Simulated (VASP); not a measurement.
# TiRh (P4/mmm) in VASP: notebook, part 2 of 2

VASP 6.6.1. The steps go on from the part before.

## Step 3: Electric field gradients, PBEsol (volume scaled by 0.96, crystal datasets)

The input, INCAR:

```
SYSTEM = TiRh
PREC = Accurate
ENCUT = 520
EDIFF = 1E-8
ISMEAR = -1
SIGMA = 0.05
LREAL = .FALSE.
LASPH = .TRUE.
NELM = 60
ALGO = Normal
ISIF = 2
LWAVE = .FALSE.
LCHARG = .FALSE.
GGA = PS
LEFG = .TRUE.
NBANDS = 20
```

The input, KPOINTS:

```
Automatic mesh
0
G
  11 11 10
  0 0 0
```

The input, POSCAR:

```
TiRh
1.0
    2.9476166712      0.0000000000      0.0000000000
    0.0000000000      2.9476166712      0.0000000000
    0.0000000000      0.0000000000      3.3047241796
Ti Rh
1 1
Direct
    0.5000000000      0.5000000000      0.5000000000
    0.0000000000      0.0000000000      0.0000000000
```

Potentials or basis: VASP PAW PBE potentials, release 64 (Ti_sv, Rh_pv).

Run with:

```console
$ cat potpaw_PBE.64/Ti_sv/POTCAR potpaw_PBE.64/Rh_pv/POTCAR > POTCAR
$ mpirun -np 1 vasp_std > vasp.out
```

OUTCAR:

```text
SYSTEM = TiRh
   PREC = Accurate
   ENCUT = 520
   EDIFF = 1E-8
   ISMEAR = -1
   LREAL = .FALSE.
   LASPH = .TRUE.
   NELM = 60
   ISIF = 2
   GGA = PS

 ion  position               nearest neighbor table
   1  0.500  0.500  0.500-   2 2.66   2 2.66   2 2.66   2 2.66   2 2.66   2 2.66   2 2.66   2 2.66

   2  0.000  0.000  0.000-   1 2.66   1 2.66   1 2.66   1 2.66   1 2.66   1 2.66   1 2.66   1 2.66

  LATTYP: Found a simple tetragonal cell.
 ALAT       =     2.9476166712
 C/A-ratio  =     1.1211512718

  Lattice vectors:

 A1 = (   2.9476166712,   0.0000000000,   0.0000000000)
 A2 = (   0.0000000000,   2.9476166712,   0.0000000000)
 A3 = (   0.0000000000,   0.0000000000,   3.3047241796)

Analysis of symmetry for initial positions (statically):
=====================================================================
 Subroutine PRICEL returns:
 Original cell was already a primitive cell.

 Routine SETGRP: Setting up the symmetry group for a
 simple tetragonal supercell.
[... 743 lines left out ...]
      direct lattice vectors                 reciprocal lattice vectors
     2.947616671  0.000000000  0.000000000     0.339257139  0.000000000  0.000000000
     0.000000000  2.947616671  0.000000000     0.000000000  0.339257139  0.000000000
     0.000000000  0.000000000  3.304724180     0.000000000  0.000000000  0.302597114

 POSITION                                       TOTAL-FORCE (eV/Angst)
 -----------------------------------------------------------------------------------
      1.47381      1.47381      1.65236         0.000000      0.000000      0.000000
      0.00000      0.00000      0.00000         0.000000      0.000000      0.000000
 -----------------------------------------------------------------------------------
    total drift:                                0.000000      0.000000     -0.000000

  FREE ENERGIE OF THE ION-ELECTRON SYSTEM (eV)
  ---------------------------------------------------
  free  energy   TOTEN  =       -17.9737246651 eV

  energy  without entropy=      -17.9559454615  energy(sigma->0) =      -17.96483506

 Electric field gradients (V/A^2)
---------------------------------------------------------------------
 ion       V_xx      V_yy      V_zz      V_xy      V_xz      V_yz
---------------------------------------------------------------------
   1       2.416     2.416    -4.833    -0.000    -0.000    -0.000
   2     -14.701   -14.701    29.401     0.000     0.000    -0.000
---------------------------------------------------------------------

 Electric field gradients after diagonalization (V/A^2)
 (convention: |V_zz| > |V_xx| > |V_yy|)
----------------------------------------------------------------------
 ion       V_xx      V_yy      V_zz     asymmetry (V_yy - V_xx)/ V_zz
----------------------------------------------------------------------
   1       2.416     2.416    -4.833       0.000
   2     -14.701   -14.701    29.401       0.000
----------------------------------------------------------------------

           NMR quadrupolar parameters

 Cq : quadrupolar parameter    Cq=e*Q*V_zz/h
 eta: asymmetry parameters     (V_yy - V_xx)/ V_zz
 Q  : nuclear electric quadrupole moment in mb (millibarn)
----------------------------------------------------------------------
 ion       Cq(MHz)       eta       Q (mb)
----------------------------------------------------------------------
   1      -0.012       0.000       1.000
   2       0.071       0.000       1.000
----------------------------------------------------------------------
```

OSZICAR:

```text
N       E                     dE             d eps       ncg     rms          rms(c)
DAV:   1     0.298579456425E+03    0.29858E+03   -0.14986E+04  5056   0.161E+03
DAV:   2    -0.886395445092E+00   -0.29947E+03   -0.29101E+03  5260   0.475E+02
DAV:   3    -0.196235702299E+02   -0.18737E+02   -0.18424E+02  8668   0.110E+02
DAV:   4    -0.202031544989E+02   -0.57958E+00   -0.57838E+00  5900   0.151E+01
DAV:   5    -0.202183555637E+02   -0.15201E-01   -0.15200E-01  6568   0.208E+00    0.134E+01
DAV:   6    -0.187028176750E+02    0.15155E+01   -0.95252E+00  5236   0.302E+01    0.926E+00
DAV:   7    -0.182543167310E+02    0.44850E+00   -0.92552E+00  5420   0.211E+01    0.422E+00
DAV:   8    -0.179687464939E+02    0.28557E+00   -0.10817E+00  5872   0.873E+00    0.132E+00
DAV:   9    -0.179751378170E+02   -0.63913E-02   -0.53611E-02  5852   0.185E+00    0.602E-01
DAV:  10    -0.179736738646E+02    0.14640E-02   -0.16379E-02  6028   0.104E+00    0.119E-01
DAV:  11    -0.179738445585E+02   -0.17069E-03   -0.51948E-04  5920   0.220E-01    0.837E-02
DAV:  12    -0.179737255259E+02    0.11903E-03   -0.34971E-04  5764   0.120E-01    0.253E-02
DAV:  13    -0.179737247065E+02    0.81941E-06   -0.15541E-05  5516   0.341E-02    0.614E-03
DAV:  14    -0.179737246654E+02    0.41059E-07   -0.13465E-06  5640   0.106E-02    0.407E-03
DAV:  15    -0.179737247135E+02   -0.48140E-07   -0.68581E-07  5704   0.719E-03    0.121E-03
DAV:  16    -0.179737246683E+02    0.45241E-07   -0.44926E-08  5236   0.221E-03    0.312E-04
DAV:  17    -0.179737246651E+02    0.32187E-08   -0.15380E-09  2976   0.365E-04
   1 F= -.17973725E+02 E0= -.17964835E+02  d E =-.177792E-01
```

It took 26 s on 1 thread of Intel Xeon 6975P-C (Granite Rapids), shared host; peak memory 0.2 GiB.

What came out:

```yaml
Free_energy: -17.9737 eV
Pressure: 1.3 GPa
Band_gap_on_the_k_mesh: none (metal or under the smearing width)
```

Stress tensor (GPa, compression positive):
```
0.15 0.00 0.00
0.00 0.15 0.00
0.00 0.00 3.46
```

Electric field gradients, principal values (V/Å²):
```tsv
atom	Vxx	Vyy	Vzz
1 Ti	2.416	2.416	-4.833
2 Rh	-14.701	-14.701	29.401
```

Caveat: the PAW data sets were made with another functional, which shifts forces and pressure a little.
